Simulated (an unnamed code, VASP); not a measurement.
## Hf11In5Ga5As10O22 (amorphous HfO2 against InGaAs(110), 9.0 A): VASP beside the unnamed code

Wanted: the spread between two codes on one cell, functional and k mesh. Of the first pair: The structure shown is the start of the unnamed-code relaxation below; VASP solves that cell, so the two are compared at the walk's first step.

Method: plane waves, with VASP 6.6.1 beside it; PBE, in the unnamed code.

### Step 1. The starting structure

The cell holds 106 atoms: 10 In, 20 As, 10 Ga, 22 Hf and 44 O. Its edges and angles: a = 11.900 Å, b = 8.415 Å, c = 19.825 Å, α = 90.0°, β = 90.0°, γ = 90.0°. It derives from InGaAs2 (5 planes of zincblende GaAs(110)). A slab of 5 planes of zincblende GaAs(110) (starting lattice constant a = 5.95 A), 11.90 x 8.41 A in plane, 50 % of Ga replaced at random by In. 66 atoms (22 Hf, 44 O) packed at random between the slab and its periodic image at 8.5 g/cm^3 (a layer of 9.0 A) and pushed apart as soft spheres. Langevin MD at fixed cell with the MACE-MP-0b2 small potential (Batatia et al., arXiv:2401.00096), steps of 2 fs: 0.84 ps at 3200 K with the crystal held, 3200 to 550 K in 2.4 ps with the crystal held, 550 to 300 K in 1.2 ps with its inner planes held; soft walls kept the melt out of the crystal while it was held. Then all atoms and the cell's height relaxed. The structure's axis is c.

### Step 2. The unnamed code: relaxation, PBE

The unnamed code runs on its default PAW (the set named soft_2) files.

The two programs are compared at the cell with which this relaxation starts, whose forces are those of its first step.

Input file input.yaml:

```yaml
crystal:
  lattice:
    - [11.9, 0.0, 0.0]
    - [0.0, 8.41457, 0.0]
    - [0.0, 0.0, 19.82539]
  atoms:
    - { symbol: In, position: [0.00185, 0.95843, 0.36541] }
    - { symbol: As, position: [0.15369, 0.93192, 0.0419] }
    - { symbol: Ga, position: [0.27102, 0.67715, 0.04784] }
    - { symbol: As, position: [0.39546, 0.70063, 0.15015] }
    - { symbol: In, position: [0.27735, 0.20277, 0.04028] }
    - { symbol: As, position: [0.40337, 0.20575, 0.15005] }
    - { symbol: In, position: [0.01073, 0.95202, 0.14578] }
    - { symbol: As, position: [0.13372, 0.95921, 0.2577] }
    - { symbol: Ga, position: [0.00759, 0.45001, 0.14673] }
    - { symbol: As, position: [0.123, 0.45956, 0.2539] }
    - { symbol: In, position: [0.2605, 0.21338, 0.25151] }
    - { symbol: As, position: [0.38953, 0.19969, 0.35839] }
    - { symbol: In, position: [0.26221, 0.70562, 0.25751] }
    - { symbol: As, position: [0.38768, 0.72097, 0.368] }
    - { symbol: Ga, position: [0.00111, 0.45969, 0.3567] }
    - { symbol: As, position: [0.13165, 0.44864, 0.04389] }
    - { symbol: As, position: [0.11665, 0.95993, 0.47964] }
    - { symbol: In, position: [0.25275, 0.70997, 0.47465] }
    - { symbol: In, position: [0.23273, 0.2185, 0.45092] }
    - { symbol: As, position: [0.1044, 0.47267, 0.46313] }
    - { symbol: Ga, position: [0.51252, 0.95963, 0.35959] }
    - { symbol: As, position: [0.63457, 0.94954, 0.04698] }
    - { symbol: Ga, position: [0.72824, 0.69654, 0.07284] }
    - { symbol: As, position: [0.88315, 0.69332, 0.15346] }
    - { symbol: Ga, position: [0.75248, 0.19961, 0.06385] }
    - { symbol: As, position: [0.88205, 0.2108, 0.16146] }
    - { symbol: Ga, position: [0.51718, 0.95124, 0.14992] }
    - { symbol: As, position: [0.6371, 0.95742, 0.25686] }
    - { symbol: Ga, position: [0.51804, 0.45581, 0.15464] }
    - { symbol: As, position: [0.6403, 0.45998, 0.25823] }
[... 70 atom lines left out ...]
    - { symbol: O, position: [0.36335, 0.30144, 0.60572] }
    - { symbol: O, position: [0.44565, 0.82767, 0.72638] }
    - { symbol: O, position: [0.94941, 0.96764, 0.82059] }
    - { symbol: O, position: [0.20078, 0.90703, 0.66699] }
    - { symbol: O, position: [0.19144, 0.24556, 0.87553] }
    - { symbol: O, position: [0.61442, 0.94963, 0.80227] }
kpoints:
  mp_grid: { grid: [1, 1, 1] }
hamiltonian:
  xc: pbe
scf:
  occupations: { method: fermi_dirac, width: 0.025 }
output:
  forces: true
relax:
  f_tol: 0.08
  max_steps: 90
  cell: { fix: [a, b, alpha, beta, gamma] }
```

Command:

```sh
$ dft run input.yaml --threads 4 --pin off --max-ram 15872MiB --backend cpu --events-out ev --progress --plain --runs-dir out
```

Numbers of over 12 decimals in the logs are rounded to 6 here.

The log of the run:

```text
Engine: dft, aarch64-unknown-linux-gnu
Pseudopotentials: kind: paw
Pseudopotential: In, paw, valence charge 13, recommended cutoff 420 eV (normal), In.paw
Pseudopotential: As, paw, valence charge 15, recommended cutoff 420 eV (normal), As.paw
Pseudopotential: Ga, paw, valence charge 13, recommended cutoff 420 eV (normal), Ga.paw
Pseudopotential: Hf, paw, valence charge 26, recommended cutoff 420 eV (normal), Hf.paw
Pseudopotential: O, paw, valence charge 6, recommended cutoff 420 eV (normal), O.paw
Functional definition: PBE
  parameter kappa = 0.804
  parameter beta = 0.066725
  exchange = pbe_x(kappa = kappa, mu = beta*pi^2/3)
  correlation = pbe_c(beta = beta)
Crystal: 106 atoms, lattice volume = 1985.183 Å³
Basis set: ecut = 420 eV, 38745 PW (Γ), exchange–correlation on 160×120×270 points (8 copies of the dense FFT grid, shifted against one another)
Bands: 838, of which v1, the nominal top of the filled ones, is band 698 counted from 1 (697 counted from 0)
Symmetry: 1 space group operations
Space group: P1 (ITA 1), of the structure as read, at distance tolerance 1.3e-4 Å
k-points: 1
Non-local potential: In, projectors of the file, l = 0: 2, l = 1: 2, l = 2: 2, l = 3: 2
Non-local potential: As, projectors of the file, l = 0: 2, l = 1: 2, l = 2: 3, l = 3: 1
Non-local potential: Ga, projectors of the file, l = 0: 2, l = 1: 2, l = 2: 3, l = 3: 1
Non-local potential: Hf, projectors of the file, l = 0: 3, l = 1: 2, l = 2: 2, l = 3: 3
Non-local potential: O, projectors of the file, l = 0: 2, l = 1: 2, l = 2: 1
PAW form: soft (Blöchl's): semilocal exchange-correlation on the pseudo side does not see the compensation charge
PAW one-centre angular grid: In, 590 points (default); XC on 64 Gauss nodes
PAW one-centre angular grid: As, 590 points (default); XC on 64 Gauss nodes
PAW one-centre angular grid: Ga, 590 points (default); XC on 64 Gauss nodes
PAW one-centre angular grid: Hf, 590 points (default); XC on 64 Gauss nodes
PAW one-centre angular grid: O, 110 points (default); XC on 64 Gauss nodes
Initial density: superposition of atomic densities (neutral atoms: chi_scale 0, normalization atom), corrected by the library's trained network
Initial wavefunctions: pseudopotential atomic-orbital guess
Functional: x = pbe(κ = 0.804, μ = 0.219515), c = pbe(β = 0.066725)
SCF iter   1: F=—  HF=-561865.927740 eV  |F-HF|=—  |Δ(HF+E_count)|=         —  Δρ=5.35e-3  dr2=8.32e-1  ethr=1.77e-3  ⟨swp⟩=6.0  Hψ=2865  notcnv=0
preconditioner: auto → Resta (q_TF=auto, 2.573 Å⁻¹)  ε∞=4.7  [insulator: Δε(μ)=0.377 eV  Ē_g=13.875 eV  σ=0.025 eV  W_gap=1.00  n_scr=562 (ndim 8)  ℏωp=26.6 eV  f_vac=0.156  D(μ)=0.09/eV (n_scr^D=0)  ε∞_Penn≈4.7]
SCF iter   2: F=—  HF=-561865.818473 eV  |F-HF|=—  |Δ(HF+E_count)|=   1.09e-1  Δρ=2.93e-3  dr2=1.78e-1  ethr=5.96e-5  ⟨swp⟩=2.0  Hψ=1443  notcnv=0  defer=132
SCF iter   3: F=—  HF=-561865.811057 eV  |F-HF|=—  |Δ(HF+E_count)|=   7.42e-3  Δρ=1.53e-3  dr2=7.54e-2  ethr=1.27e-5  ⟨swp⟩=2.0  Hψ=1203  notcnv=0  defer=132
SCF iter   4: F=—  HF=-561865.808795 eV  |F-HF|=—  |Δ(HF+E_count)|=   2.26e-3  Δρ=6.34e-4  dr2=3.19e-2  ethr=5.40e-6  ⟨swp⟩=2.0  Hψ=1346  notcnv=0  defer=132
SCF iter   5: F=—  HF=-561865.808434 eV  |F-HF|=—  |Δ(HF+E_count)|=   3.62e-4  Δρ=3.22e-4  dr2=4.58e-3  ethr=2.29e-6  ⟨swp⟩=2.0  Hψ=1366  notcnv=0  defer=132
SCF iter   6: F=—  HF=-561865.809367 eV  |F-HF|=—  |Δ(HF+E_count)|=   9.33e-4  Δρ=1.45e-4  dr2=7.10e-4  ethr=3.28e-7  ⟨swp⟩=2.0  Hψ=1177  notcnv=0  defer=132
SCF iter   7: F=—  HF=-561865.809802 eV  |F-HF|=—  |Δ(HF+E_count)|=   4.35e-4  Δρ=6.14e-5  dr2=1.18e-4  ethr=5.09e-8  ⟨swp⟩=2.0  Hψ=1393  notcnv=0  defer=132
SCF iter   8: F=—  HF=-561865.809868 eV  |F-HF|=—  |Δ(HF+E_count)|=   6.61e-5  Δρ=3.02e-5  dr2=2.50e-5  ethr=8.45e-9  ⟨swp⟩=2.0  Hψ=1302  notcnv=0  defer=132
SCF iter   9: F=—  HF=-561865.810382 eV  |F-HF|=—  |Δ(HF+E_count)|=   5.15e-4  Δρ=1.43e-5  dr2=4.93e-6  ethr=1.79e-9  ⟨swp⟩=2.0  Hψ=1534  notcnv=0  defer=132
SCF iter  10: F=—  HF=-561865.810385 eV  |F-HF|=—  |Δ(HF+E_count)|=   3.32e-6  Δρ=6.60e-6  dr2=1.06e-6  ethr=3.53e-10  ⟨swp⟩=2.0  Hψ=1402  notcnv=0  defer=132
SCF iter  11: F=—  HF=-561865.810386 eV  |F-HF|=—  |Δ(HF+E_count)|=   7.76e-7  Δρ=3.14e-6  dr2=2.57e-7  ethr=7.61e-11  ⟨swp⟩=2.0  Hψ=1403  notcnv=0  defer=132
SCF iter  12: F=-561865.810387 eV  HF=-561865.810387 eV  |F-HF|=1.07e-8  |Δ(HF+E_count)|=   2.87e-7  Δρ=1.68e-6  dr2=8.15e-8  ethr=7.16e-12  ⟨swp⟩=4.0  Hψ=2891  notcnv=0
SCF 1 converged in 12 iterations: F = -561865.810387 eV  dr2 = 8.15e-8
  greatest PAW one-centre occupation: 0.999 electrons in one spin orbital (limit 2), on the As atom at site 1 (counted from 0), in its partial waves of l = 2
[...]
- [0, 0, 19.770268]
  atoms:
    - { symbol: In, position: [0.00608544, 0.917315, 0.373698] }
    - { symbol: As, position: [0.178619, 0.894938, 0.031885] }
    - { symbol: Ga, position: [0.287258, 0.641496, 0.047315] }
    - { symbol: As, position: [0.399977, 0.651791, 0.154331] }
    - { symbol: In, position: [0.279551, 0.173050, 0.049567] }
    - { symbol: As, position: [0.410807, 0.156974, 0.156333] }
    - { symbol: In, position: [0.027081, 0.905221, 0.137282] }
    - { symbol: As, position: [0.125579, 0.902311, 0.260206] }
    - { symbol: Ga, position: [0.00439004, 0.401717, 0.144907] }
    - { symbol: As, position: [0.122868, 0.403248, 0.251602] }
    - { symbol: In, position: [0.259141, 0.149537, 0.254946] }
    - { symbol: As, position: [0.405294, 0.146348, 0.357427] }
    - { symbol: In, position: [0.259489, 0.654933, 0.259081] }
    - { symbol: As, position: [0.395810, 0.673110, 0.366556] }
    - { symbol: Ga, position: [-0.000444452, 0.408946, 0.354664] }
    - { symbol: As, position: [0.128666, 0.417650, 0.039211] }
    - { symbol: As, position: [0.132526, 0.959800, 0.485259] }
    - { symbol: In, position: [0.251652, 0.701290, 0.466873] }
    - { symbol: In, position: [0.256293, 0.200201, 0.449653] }
    - { symbol: As, position: [0.116841, 0.444262, 0.458792] }
    - { symbol: Ga, position: [0.528584, 0.900880, 0.364393] }
    - { symbol: As, position: [0.635614, 0.905852, 0.041396] }
    - { symbol: Ga, position: [0.723275, 0.647361, 0.072111] }
    - { symbol: As, position: [0.886183, 0.650782, 0.148375] }
    - { symbol: Ga, position: [0.743914, 0.164692, 0.071946] }
    - { symbol: As, position: [0.886165, 0.156521, 0.161717] }
    - { symbol: Ga, position: [0.519777, 0.900502, 0.150090] }
    - { symbol: As, position: [0.644670, 0.908726, 0.256100] }
    - { symbol: Ga, position: [0.519414, 0.409534, 0.167130] }
    - { symbol: As, position: [0.657459, 0.413145, 0.260286] }
    - { symbol: Ga, position: [0.767122, 0.155991, 0.263761] }
    - { symbol: As, position: [0.876589, 0.171595, 0.368671] }
    - { symbol: Ga, position: [0.769334, 0.665303, 0.257281] }
    - { symbol: As, position: [0.882064, 0.650802, 0.365587] }
    - { symbol: In, position: [0.520840, 0.411410, 0.365446] }
    - { symbol: As, position: [0.613643, 0.400915, 0.058407] }
    - { symbol: As, position: [0.617128, 0.893057, 0.478974] }
    - { symbol: In, position: [0.734821, 0.626235, 0.468171] }
    - { symbol: In, position: [0.749643, 0.146343, 0.478636] }
    - { symbol: As, position: [0.600978, 0.384450, 0.487237] }
    - { symbol: Hf, position: [0.340514, 0.715322, 0.879707] }
    - { symbol: Hf, position: [0.780382, 0.500664, 0.847398] }
    - { symbol: Hf, position: [0.597558, 0.227848, 0.759653] }
    - { symbol: Hf, position: [0.520522, 0.402290, 0.618431] }
    - { symbol: Hf, position: [0.341784, 0.133696, 0.872660] }
    - { symbol: Hf, position: [0.549500, 0.895351, 0.636895] }
    - { symbol: Hf, position: [0.527821, 0.631608, 0.754235] }
    - { symbol: Hf, position: [0.066102, 1.022473, 0.617044] }
    - { symbol: Hf, position: [0.808714, 0.779810, 0.632147] }
    - { symbol: Hf, position: [0.777047, 0.911050, 0.789258] }
    - { symbol: Hf, position: [0.332796, 0.119062, 0.654623] }
    - { symbol: Hf, position: [0.310144, 0.737957, 0.667037] }
    - { symbol: Hf, position: [0.075133, 0.428055, 0.899009] }
    - { symbol: Hf, position: [0.499335, 0.411923, 0.926268] }
    - { symbol: Hf, position: [0.075261, 0.825101, 0.861455] }
    - { symbol: Hf, position: [0.00370072, 0.595214, 0.738153] }
    - { symbol: Hf, position: [0.152339, 0.451445, 0.596366] }
    - { symbol: Hf, position: [0.941973, 0.220375, 0.771495] }
    - { symbol: Hf, position: [0.264513, 0.412740, 0.778720] }
    - { symbol: Hf, position: [0.596148, 0.877784, 0.893378] }
    - { symbol: Hf, position: [0.888198, 0.088274, 0.928317] }
    - { symbol: Hf, position: [0.838101, 0.365170, 0.627888] }
    - { symbol: O, position: [0.389573, 0.606088, 0.969089] }
    - { symbol: O, position: [0.734132, 0.728611, 0.852984] }
    - { symbol: O, position: [0.709892, 0.958111, 0.611608] }
    - { symbol: O, position: [0.515234, 0.124319, 0.675131] }
    - { symbol: O, position: [0.510539, 0.226167, 0.849849] }
    - { symbol: O, position: [0.482370, 0.635448, 0.632323] }
    - { symbol: O, position: [0.744868, 1.007680, 0.895855] }
    - { symbol: O, position: [0.872020, 0.761675, 0.728017] }
    - { symbol: O, position: [0.337427, 0.647331, 0.774212] }
    - { symbol: O, position: [0.657538, 0.754666, 0.703970] }
    - { symbol: O, position: [0.218288, 0.518703, 0.687748] }
    - { symbol: O, position: [0.771123, 0.152615, 0.763637] }
    - { symbol: O, position: [0.962827, 0.609613, 0.851780] }
    - { symbol: O, position: [0.967788, 0.168450, 0.675805] }
    - { symbol: O, position: [0.865289, 0.227800, 0.553717] }
    - { symbol: O, position: [0.175973, 0.219890, 0.614252] }
    - { symbol: O, position: [0.653088, 0.458520, 0.783094] }
    - { symbol: O, position: [0.473361, 0.409354, 0.722911] }
    - { symbol: O, position: [0.310788, 0.187747, 0.758102] }
    - { symbol: O, position: [0.919962, 0.305899, 0.877134] }
    - { symbol: O, position: [0.793687, 0.576290, 0.581730] }
    - { symbol: O, position: [0.957434, 0.853555, 0.602169] }
    - { symbol: O, position: [0.232456, 0.924658, 0.865995] }
    - { symbol: O, position: [0.173637, 0.623594, 0.889681] }
[...]
- { symbol: O, position: [-0.00931229, 0.909604, 0.941598] }
    - { symbol: O, position: [0.0020483, 0.501031, 0.639137] }
    - { symbol: O, position: [0.379275, 0.296810, 0.592330] }
    - { symbol: O, position: [0.443813, 0.845619, 0.719426] }
    - { symbol: O, position: [0.944806, 0.999800, 0.817518] }
    - { symbol: O, position: [0.201365, 0.933275, 0.664085] }
    - { symbol: O, position: [0.187441, 0.262996, 0.878302] }
    - { symbol: O, position: [0.607329, 0.970579, 0.799506] }
```

It took 21 min on 4 threads of Arm Neoverse V2, shared host; peak memory 4.2 GiB.

### Step 3. VASP: single point, PBE, start cell, pair 1

The same cell, functional, mesh and smearing now go to VASP, with its own data sets.

Lines of VASP's logs that name or quote its potential files are left out.

Input file INCAR:

```
SYSTEM = Hf11In5Ga5As10O22
PREC = Accurate
ENCUT = 520
EDIFF = 1E-06
NELM = 120
ISMEAR = -1
SIGMA = 0.025
LREAL = Auto
ALGO = Normal
GGA = PE
NBANDS = 496
LASPH = .TRUE.
LORBIT = 11
LWAVE = .FALSE.
LCHARG = .FALSE.
ISIF = 2
GGA_COMPAT = .FALSE.
EFERMI = MIDGAP
NCORE = 2
```

Input file POSCAR:

```
Hf11In5Ga5As10O22
1.0
   11.9000000000      0.0000000000      0.0000000000
    0.0000000000      8.4145700000      0.0000000000
    0.0000000000      0.0000000000     19.8253900000
In As Ga Hf O
10 20 10 22 44
Direct
    0.0018487395      0.9584328136      0.3654102139
    0.2773529412      0.2027673428      0.0402816792
    0.0107310924      0.9520153733      0.1457777123
    0.2605042017      0.2133798875      0.2515108152
    0.2622100840      0.7056213211      0.2575081751
    0.2527478992      0.7099709195      0.4746489224
    0.2327310924      0.2185019555      0.4509217725
    0.5128907563      0.4595837933      0.3691579333
    0.7280168067      0.7077842362      0.4575698133
    0.7607478992      0.1949238048      0.4728986416
    0.1536890756      0.9319192781      0.0419008151
    0.3954621849      0.7006299787      0.1501508924
    0.4033697479      0.2057502641      0.1500500116
    0.1337226891      0.9592052832      0.2576998485
    0.1230000000      0.4595600251      0.2539016887
    0.3895294118      0.1996893484      0.3583889144
    0.3876806723      0.7209756411      0.3679978048
    0.1316470588      0.4486384925      0.0438881656
    0.1166470588      0.9599302163      0.4796374750
    0.1044033613      0.4726682409      0.4631283420
    0.6345714286      0.9495434704      0.0469801603
    0.8831512605      0.6933212273      0.1534597806
    0.8820504202      0.2108010273      0.1614596232
    0.6371008403      0.9574226609      0.2568625384
    0.6403025210      0.4599759703      0.2582294724
    0.8793025210      0.2200112424      0.3605376742
    0.8773277311      0.6983601063      0.3575919566
    0.6313193277      0.4438610648      0.0522310028
    0.6061260504      0.9663951931      0.4670475587
    0.6188403361      0.4410564057      0.4845402789
[... 70 atom lines left out ...]
    0.3633529412      0.3014414284      0.6057182229
    0.4456470588      0.8276715269      0.7263816752
    0.9494117647      0.9676430287      0.8205891536
    0.2007815126      0.9070338710      0.6669881400
    0.1914369748      0.2455621618      0.8755288042
    0.6144201681      0.9496266595      0.8022692113
```

Input file KPOINTS:

```
Automatic mesh
0
Gamma
1 1 1
0 0 0
```

The projector-augmented-wave data sets are In_d, As, Ga_d, Hf_pv and O (PBE family, release 64).

Command:

```sh
$ mpirun -np 8 vasp_gam
```

The log of the run:

```text
[banner, memory and clock lines left out]
running    8 mpi-ranks, on    1 nodes
[...]
LDA part: xc-table for (Slater+PW92), standard interpolation
 POSCAR, INCAR and KPOINTS ok, starting setup
[...]
entering main loop
       N       E                     dE             d eps       ncg     rms          rms(c)
DAV:   1     0.169276509307E+05    0.16928E+05   -0.37894E+05   992   0.223E+03
DAV:   2     0.369533188380E+04   -0.13232E+05   -0.12703E+05  1008   0.696E+02
DAV:   3    -0.166996460499E+03   -0.38623E+04   -0.36103E+04  1216   0.300E+02
DAV:   4    -0.877417554094E+03   -0.71042E+03   -0.68806E+03  1456   0.129E+02
[...]
DAV:  20    -0.796306115194E+03    0.33938E-05   -0.25237E-05  1304   0.112E-02    0.236E-02
DAV:  21    -0.796306115021E+03    0.17221E-06   -0.10963E-05  1192   0.654E-03    0.119E-02
DAV:  22    -0.796306115792E+03   -0.77031E-06   -0.13511E-06   744   0.397E-03
   1 F= -.79630612E+03 E0= -.79630578E+03  d E =-.672714E-03
```

From OUTCAR (step 3):

```text
  FREE ENERGIE OF THE ION-ELECTRON SYSTEM (eV)
  ---------------------------------------------------
  free  energy   TOTEN  =      -796.3061157916 eV

  energy  without entropy=     -796.3054430780  energy(sigma->0) =     -796.30577943
```

The run ends at a pressure of 0.08 GPa, with forces up to 1.5 eV/Å.

### Step 4. Differences

Known differences besides the potentials themselves: the data sets hold 1396 valence electrons in the unnamed code (on its default PAW (the set named soft_2) files) and 844 in VASP; the cutoff is 420 eV in the unnamed code and 520 eV in VASP (PREC = Accurate, projectors in real space). Total energies have different zeros and are not compared.

Forces on 8 of the 106 atoms, those with the largest forces and the largest differences (eV/Å; atoms numbered as in POSCAR):

| atom | unnamed code x, y, z | VASP x, y, z |
| --- | --- | --- |
| Hf44 | 0.427, 0.155, -1.372 | 0.368, 0.135, -1.156 |
| Hf53 | 0.412, 0.499, 0.835 | 0.450, 0.539, 0.586 |
| Hf54 | 0.189, -0.023, 1.193 | 0.125, -0.114, 1.000 |
| Hf60 | -0.223, -0.070, 1.564 | -0.200, -0.072, 1.357 |
| Hf61 | -0.304, 0.265, 1.145 | -0.328, 0.273, 1.091 |
| Hf62 | 0.044, -0.418, -1.248 | 0.029, -0.378, -1.263 |
| O77 | 0.068, 0.383, 0.903 | 0.072, 0.454, 1.038 |
| O96 | 0.609, -0.450, -1.094 | 0.650, -0.526, -1.223 |

The forces differ by 51 meV/Å r.m.s., which is 14.9 % of the r.m.s. force of 0.344 eV/Å (both taken over all components).

### Step 5. The unnamed code: relaxation, PBE

This run makes the geometry at which the two programs are then compared. The cell compared in this pair holds 1979.66 Å³, against 1985.18 Å³ for the pair before.

The structure compared here is the end of the unnamed-code relaxation.

This is the run of step 2 again, met here at its other cell.

(Continued in part 2 of 2.)

[Lines on the potential files, build, host, timing and source positions are cut from VASP's logs without a mark.]

[Logs are printed without paths, hosts, clocks, repeated set-up lines and the standing remarks that a program may print on its own settings, such as how far it seeks lower states.]

[Hosts, paths, dates, database ids (printed as entryN), source tags and the programs' standing remarks are cut or masked in the printed files.]

[VASP runs that did not converge can be left out without a line of their own.]
